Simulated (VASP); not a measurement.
# Si16CO in VASP: single point with PBE+D3(BJ)

Aim: the single point of Si16CO with PBE+D3(BJ).

Everything below comes from runs of VASP 6.6.1. Logs are shortened: lines on timing, memory, paths and dates and some standing lists are left out, and cuts for length are marked.

## Step 1: The cell of the first run

The cell holds a slab with vacuum, 18 atoms: a = 7.631 Å, b = 6.313 Å, c = 23.382 Å, α = 90.00°, β = 90.00°, γ = 90.00°.

## Step 2: Single point, PBE+D3(BJ)

File INCAR:

```
SYSTEM = Si16CO
  ALGO = Normal
  DIPOL = 0.5 0.5 0.294
  EDIFF = 1E-6
  ENCUT = 520
  GGA = PE
  GGA_COMPAT = .False.
  IDIPOL = 3
  ISIF = 2
  ISMEAR = 0
  IVDW = 12
  LASPH = .True.
  LCHARG = .False.
  LDIPOL = .True.
  LREAL = .False.
  LWAVE = .False.
  NBANDS = 52
  NELM = 120
  NELMDL = -8
  PREC = Accurate
  SIGMA = 0.05
```

File KPOINTS:

```
k-points
0
Gamma
  4 4 1
  0 0 0
```

File POSCAR:

```
Si16CO
1.0
    7.6310340394      0.0000000000      0.0000000000
    0.0000000000      6.3129357895      0.0000000000
    0.0000000000      0.0000000000     23.3818711397
Si O C
16 1 1
Direct
    0.0000000000      0.9369021388      0.1710727074
    0.5000000000      0.9369021388      0.1710727074
    0.0000000000      0.5630978612      0.1710727074
    0.5000000000      0.5630978612      0.1710727074
    0.2500000000      0.4369021388      0.2181794972
    0.7500000000      0.4369021388      0.2181794972
    0.2500000000      0.0630978612      0.2181794972
    0.7500000000      0.0630978612      0.2181794972
    0.2500000000      0.9332664454      0.3129675409
    0.7500000000      0.9332664454      0.3129675409
    0.2500000000      0.5667335546      0.3129675409
    0.7500000000      0.5667335546      0.3129675409
    0.0000000000      0.4266292815      0.3520621207
    0.5000000000      0.4266292815      0.3520621207
    0.0000000000      0.0733707185      0.3520621207
    0.5000000000      0.0733707185      0.3520621207
    0.1250000000      0.4266292815      0.5103043751
    0.1250000000      0.4266292815      0.5594877784
```

Potentials or basis: VASP PAW PBE potentials, release 64 (Si, O, C).

Command:

```console
> cat potpaw_PBE.64/Si/POTCAR potpaw_PBE.64/O/POTCAR potpaw_PBE.64/C/POTCAR > POTCAR
> mpirun -np 1 vasp_std > vasp.out
```

OUTCAR:

```text
SYSTEM = Si16CO
   EDIFF = 1E-6
   ENCUT = 520
   GGA = PE
   ISIF = 2
   ISMEAR = 0
   IVDW = 12
   LASPH = .True.
   LREAL = .False.
   NELM = 120
   NELMDL = -8
   PREC = Accurate
 IVDW          = 12

 ion  position               nearest neighbor table
   1  0.000  0.937  0.171-   7 2.34   8 2.34   3 2.36
   2  0.500  0.937  0.171-   7 2.34   8 2.34   4 2.36
   3  0.000  0.563  0.171-   5 2.34   6 2.34   1 2.36
   4  0.500  0.563  0.171-   5 2.34   6 2.34   2 2.36
   5  0.250  0.437  0.218-   3 2.34   4 2.34   7 2.36  11 2.36
   6  0.750  0.437  0.218-   3 2.34   4 2.34   8 2.36  12 2.36
   7  0.250  0.063  0.218-   1 2.34   2 2.34   5 2.36   9 2.36
   8  0.750  0.063  0.218-   1 2.34   2 2.34   6 2.36  10 2.36
   9  0.250  0.933  0.313-  15 2.29  16 2.29  11 2.31   7 2.36
  10  0.750  0.933  0.313-  15 2.29  16 2.29  12 2.31   8 2.36
  11  0.250  0.567  0.313-  13 2.29  14 2.29   9 2.31   5 2.36
  12  0.750  0.567  0.313-  13 2.29  14 2.29  10 2.31   6 2.36
  13  0.000  0.427  0.352-  15 2.23  12 2.29  11 2.29
  14  0.500  0.427  0.352-  16 2.23  12 2.29  11 2.29
  15  0.000  0.073  0.352-  13 2.23  10 2.29   9 2.29
  16  0.500  0.073  0.352-  14 2.23  10 2.29   9 2.29
  17  0.125  0.427  0.510-  18 1.15
  18  0.125  0.427  0.559-  17 1.15

  LATTYP: Found a simple orthorhombic cell.
 ALAT       =     6.3129357895
 B/A-ratio  =     1.2087932293
 C/A-ratio  =     3.7038030988

  Lattice vectors:

 A1 = (   0.0000000000,  -6.3129357895,   0.0000000000)
 A2 = (   7.6310340394,   0.0000000000,   0.0000000000)
 A3 = (   0.0000000000,   0.0000000000,  23.3818711397)

Analysis of symmetry for initial positions (statically):
=====================================================================
 Subroutine PRICEL returns:
 Original cell was already a primitive cell.

 Routine SETGRP: Setting up the symmetry group for a
 simple orthorhombic supercell.

 Subroutine GETGRP returns: Found  1 space group operations
 (whereof  1 operations were pure point group operations)
 out of a pool of  8 trial point group operations.

The static configuration has the point symmetry C_1 .

Analysis of symmetry for dynamics (positions and initial velocities):
=====================================================================
 Subroutine PRICEL returns:
 Original cell was already a primitive cell.

 Routine SETGRP: Setting up the symmetry group for a
 simple orthorhombic supercell.

 Subroutine GETGRP returns: Found  1 space group operations
 (whereof  1 operations were pure point group operations)
 out of a pool of  8 trial point group operations.

The dynamic configuration has the point symmetry C_1 .

 Subroutine INISYM returns: Found  1 space group operations
 (whereof  1 operations are pure point group operations),
 and found     1 'primitive' translations

----------------------------------------------------------------------------------------

                                     Primitive cell

  volume of cell :    1126.4036

  direct lattice vectors                    reciprocal lattice vectors
     7.631034039  0.000000000  0.000000000     0.131043840  0.000000000  0.000000000
     0.000000000  6.312935790  0.000000000     0.000000000  0.158404906  0.000000000
     0.000000000  0.000000000 23.381871140     0.000000000  0.000000000  0.042768177

  length of vectors
     7.631034039  6.312935790 23.381871140     0.131043840  0.158404906  0.042768177

  position of ions in fractional coordinates (direct lattice)
     0.000000000  0.936902139  0.171072707
     0.500000000  0.936902139  0.171072707
     0.000000000  0.563097861  0.171072707
     0.500000000  0.563097861  0.171072707
     0.250000000  0.436902139  0.218179497
     0.750000000  0.436902139  0.218179497
[... 10 lines left out ...]
     0.125000000  0.426629281  0.510304375
     0.125000000  0.426629281  0.559487778

  ion indices of the primitive-cell ions
   primitive index   ion index
                 1           1
                 2           2
                 3           3
                 4           4
                 5           5
                 6           6
[... 10 lines left out ...]
                17          17
                18          18

----------------------------------------------------------------------------------------

 KPOINTS: k-points

Automatic generation of k-mesh.
 Grid dimensions read from file:
 generate k-points for:    4    4    1

 Generating k-lattice:

  Cartesian coordinates                     Fractional coordinates (reciprocal lattice)
     0.032760960  0.000000000  0.000000000     0.250000000  0.000000000  0.000000000
     0.000000000  0.039601226  0.000000000     0.000000000  0.250000000  0.000000000
     0.000000000  0.000000000  0.042768177     0.000000000  0.000000000  1.000000000

  Length of vectors
     0.032760960  0.039601226  0.042768177

  Shift w.r.t. Gamma in fractional coordinates (k-lattice)
     0.000000000  0.000000000  0.000000000

 Subroutine IBZKPT returns following result:
 ===========================================

 Found     10 irreducible k-points:

 Following reciprocal coordinates:
            Coordinates               Weight
  0.000000  0.000000  0.000000      1.000000
  0.250000  0.000000  0.000000      2.000000
  0.500000  0.000000  0.000000      1.000000
  0.000000  0.250000  0.000000      2.000000
  0.250000  0.250000  0.000000      2.000000
 -0.250000  0.250000  0.000000      2.000000
  0.500000  0.250000  0.000000      2.000000
  0.000000  0.500000  0.000000      1.000000
  0.250000  0.500000  0.000000      2.000000
  0.500000  0.500000  0.000000      1.000000
   k-points           NKPTS =     10   k-points in BZ     NKDIM =     10   number of bands    NBANDS=     52
   number of dos      NEDOS =    301   number of ions     NIONS =     18
   total plane-waves  NPLWV = 518400
   dimension x,y,z NGX =    60 NGY =   48 NGZ =  180
   dimension x,y,z NGXF=   120 NGYF=   96 NGZF=  360
   ions per type =              16   1   1
   NGX,Y,Z   is equivalent  to a cutoff of  13.07, 12.64, 12.80 a.u.
   NGXF,Y,Z  is equivalent  to a cutoff of  26.14, 25.28, 25.60 a.u.
 SYSTEM =  Si16CO
   PREC   = accura    normal or accurate (medium, high low for compatibility)
   ISTART =      0    job   : 0-new  1-cont  2-samecut
   ICHARG =      2    charge: 1-file 2-atom 10-const
   ISPIN  =      1    spin polarized calculation?
   LNONCOLLINEAR =      F non collinear calculations
   LSORBIT =      F    spin-orbit coupling
   LASPH  =      T    aspherical Exc in radial PAW
   ENCUT  =  520.0 eV  38.22 Ry    6.18 a.u.  14.19 11.74 43.47*2*pi/ulx,y,z
   NELM   =    120;   NELMIN=  2; NELMDL= -8     # of ELM steps
   EDIFF  = 0.1E-05   stopping-criterion for ELM
   LREAL  =      F    real-space projection
   EDIFFG = 0.1E-04   stopping-criterion for IOM
   NSW    =      0    number of steps for IOM
   IBRION =     -1    ionic relax: 0-MD 1-quasi-New 2-CG
   NFREE  =      0    steps in history (QN), initial steepest desc. (CG)
   ISIF   =      2    stress and relaxation
   ISYM   =      2    0-nonsym 1-usesym 2-fastsym
   POTIM  = 0.5000    time-step for ionic-motion
   TEBEG  =    0.0;   TEEND  =   0.0 temperature during run
   PSTRESS=    0.0 pullay stress
   NELECT =      74.0000    total number of electrons
   NUPDOWN=      -1.0000    fix difference up-down
   EMIN   =  10.00;   EMAX   =-10.00  energy-range for DOS
   EFERMI =   0.00;   METHOD = LEGACY
   ISMEAR =     0;   SIGMA  =   0.05  broadening in eV -4-tet -1-fermi 0-gaus
   EFERMI_NEDOS =   21; number of points for ismear=-14 and -15
   IALGO  =     38    algorithm
   IMIX   =      4    mixing-type and parameters
     AMIX     =   0.40;   BMIX     =  1.00
     AMIX_MAG =   1.60;   BMIX_MAG =  1.00
  volume/ion in A,a.u.               =      62.58       422.30
  Fermi-wavevector in a.u.,A,eV,Ry     =   0.660573  1.248302  5.936991  0.436357
  Thomas-Fermi vector in A             =   1.733063
   LORBIT       =      0    0 simple, 1 ext, 2 COOP (PROOUT), +10 PAW based schemes
   GGA     = PE    functional components
   LHFCALC =     F    Hartree Fock is set to
   AEXX    =    0.0000 exact exchange contribution
   IVDW    =    12    specifies the selected vdW correction
   LEPSILON=     F    determine dielectric tensor
   LRPA    =     F    only Hartree local field effects (RPA)
 non-spin polarized calculation
 Gauss-broadening in eV      SIGMA  =   0.05
  energy-cutoff  :      520.00
  volume of cell :     1126.40
 maximum number of plane-waves:     30368
 NGX is ok and might be reduce to    60
   NGX = 29   NGY = 23   NGZ = 87

 dipolmoment           0.000000      0.000000      0.000043 electrons x Angstroem

 number of electron      74.0000003 magnetization

 dipolmoment           0.000000      0.000000     -0.014585 electrons x Angstroem

 Free energy of the ion-electron system (eV)
  ---------------------------------------------------
  ext. energy  EPLUGINS =         0.00000000
  ---------------------------------------------------
  free energy    TOTEN  =       -93.55220683 eV

  energy without entropy =      -93.54754755  energy(sigma->0) =      -93.54987719

 E-fermi :  -1.5368     XC(G=0):  -3.6799

 val. band max:       -1.5882560667   @ k =   0.0000   0.2500   0.0000
 cond. band min:      -1.4902597932   @ k =   0.2500   0.5000   0.0000
 fundamental gap:      0.0979962735
 Fermi energy:        -1.5367617323

 k-point     1 :       0.0000    0.0000    0.0000
  band No.  band energies     occupation
      1     -26.1750      2.00000
      2     -13.1940      2.00000
      3     -11.8790      2.00000
      4     -11.5021      2.00000
      5     -11.0937      2.00000
      6     -10.8269      2.00000
[... 41 lines left out ...]
     48       1.5098      0.00000
     49       1.5259      0.00000

 k-point     2 :       0.2500    0.0000    0.0000
  band No.  band energies     occupation
      1     -26.1750      2.00000
      2     -13.0569      2.00000
      3     -12.0274      2.00000
      4     -11.7396      2.00000
      5     -11.0932      2.00000
      6     -10.6873      2.00000
[... 41 lines left out ...]
     48       1.2822      0.00000
     49       1.3813      0.00000

 k-point     3 :       0.5000    0.0000    0.0000
  band No.  band energies     occupation
      1     -26.1750      2.00000
      2     -12.6541      2.00000
      3     -12.6539      2.00000
      4     -11.3312      2.00000
      5     -11.3281      2.00000
      6     -11.0894      2.00000
[... 41 lines left out ...]
     48       2.0725      0.00000
     49       2.0727      0.00000

 k-point     4 :       0.0000    0.2500    0.0000
  band No.  band energies     occupation
      1     -26.1750      2.00000
      2     -12.9915      2.00000
      3     -11.6845      2.00000
      4     -11.4956      2.00000
      5     -11.3169      2.00000
      6     -11.0923      2.00000
[... 249 lines left out ...]
     48       0.7236      0.00000
     49       0.7864      0.00000

 k-point     9 :       0.2500    0.5000    0.0000
  band No.  band energies     occupation
      1     -26.1750      2.00000
      2     -12.2970      2.00000
      3     -12.2280      2.00000
      4     -11.2687      2.00000
      5     -11.2658      2.00000
      6     -11.0998      2.00000
[... 41 lines left out ...]
     48       1.1411      0.00000
     49       1.1981      0.00000

 k-point    10 :       0.5000    0.5000    0.0000
  band No.  band energies     occupation
      1     -26.1750      2.00000
      2     -11.8953      2.00000
      3     -11.8945      2.00000
      4     -11.8411      2.00000
      5     -11.8410      2.00000
      6     -11.0939      2.00000
[... 41 lines left out ...]
     48       1.8232      0.00000
     49       1.8386      0.00000
 [bands above 49 left out]

------------------------ aborting loop because EDIFF is reached ----------------------------------------

 vacuum level on the upper side and lower side of the slab       (xc-potential included)        -0.129        -0.078

 Edisp (eV)   -4.24299

 E8    (eV) :    -1.8310

  FORCE on cell =-STRESS in cart. coord.  units (eV):
  Direction    XX          YY          ZZ          XY          YZ          ZX
  --------------------------------------------------------------------------------------
  -------------------------------------------------------------------------------------
  Total       3.67396    -2.07824    -4.23466     0.00500     0.01382     0.03711
  in kB       5.22577    -2.95605    -6.02331     0.00711     0.01966     0.05279
  external pressure =       -1.25 kB  Pullay stress =        0.00 kB

 VOLUME and BASIS-vectors are now :
 -----------------------------------------------------------------------------
  energy-cutoff  :      520.00
  volume of cell :     1126.40
      direct lattice vectors                 reciprocal lattice vectors
     7.631034039  0.000000000  0.000000000     0.131043840  0.000000000  0.000000000
     0.000000000  6.312935790  0.000000000     0.000000000  0.158404906  0.000000000
     0.000000000  0.000000000 23.381871140     0.000000000  0.000000000  0.042768177

 POSITION                                       TOTAL-FORCE (eV/Angst)
 -----------------------------------------------------------------------------------
      0.00000      5.91460      4.00000         0.000381     -0.775351      0.626896
      3.81552      5.91460      4.00000        -0.001079     -0.777470      0.630428
      0.00000      3.55480      4.00000        -0.000195      0.775935      0.625930
      3.81552      3.55480      4.00000         0.001011      0.775840      0.622614
      1.90776      2.75814      5.10144        -0.002097      0.012873     -0.587655
      5.72328      2.75814      5.10144         0.001157      0.013352     -0.588656
[... 10 lines left out ...]
      0.95388      2.69328     11.93187         0.013498      0.005915      0.722362
      0.95388      2.69328     13.08187        -0.003278     -0.002645     -0.739594
 -----------------------------------------------------------------------------------
    total drift:                                0.000093     -0.000024      0.000677

  FREE ENERGIE OF THE ION-ELECTRON SYSTEM (eV)
  ---------------------------------------------------
  free  energy   TOTEN  =       -97.7952009223 eV

  energy  without entropy=      -97.7905416498  energy(sigma->0) =      -97.79287129

 vacuum level on the upper side and lower side of the slab         3.054         3.115
```

Wall time 29 min (1 thread of Oxide Virtual Turin-like, shared host); peak memory 1.2 GiB.

Results:

```yaml
Free_energy: -97.7952 eV
Largest_force: 1.001 eV/Å
Band_gap_on_the_k_mesh: zero (bands 37 and 38 overlap by 0.36 eV)
Dispersion_energy_per_atom: -0.236 eV
```

Forces in eV/Å, atoms in the order of the input:
```
Si   0.000 -0.775  0.627
Si  -0.001 -0.777  0.630
Si   0.000  0.776  0.626
Si   0.001  0.776  0.623
Si  -0.002  0.013 -0.588
Si   0.001  0.013 -0.589
Si   0.001 -0.015 -0.591
Si  -0.001 -0.014 -0.591
Si  -0.003  0.000 -0.005
Si   0.003  0.001 -0.005
Si  -0.001  0.005  0.003
Si   0.001  0.003 -0.002
Si  -0.004 -0.072 -0.052
Si  -0.003 -0.067 -0.023
Si  -0.002  0.062 -0.020
Si  -0.001  0.067 -0.027
O    0.013  0.006  0.722
C   -0.003 -0.003 -0.740
```

The gap in the log of VASP goes by the Fermi energy; the results here count the filled bands.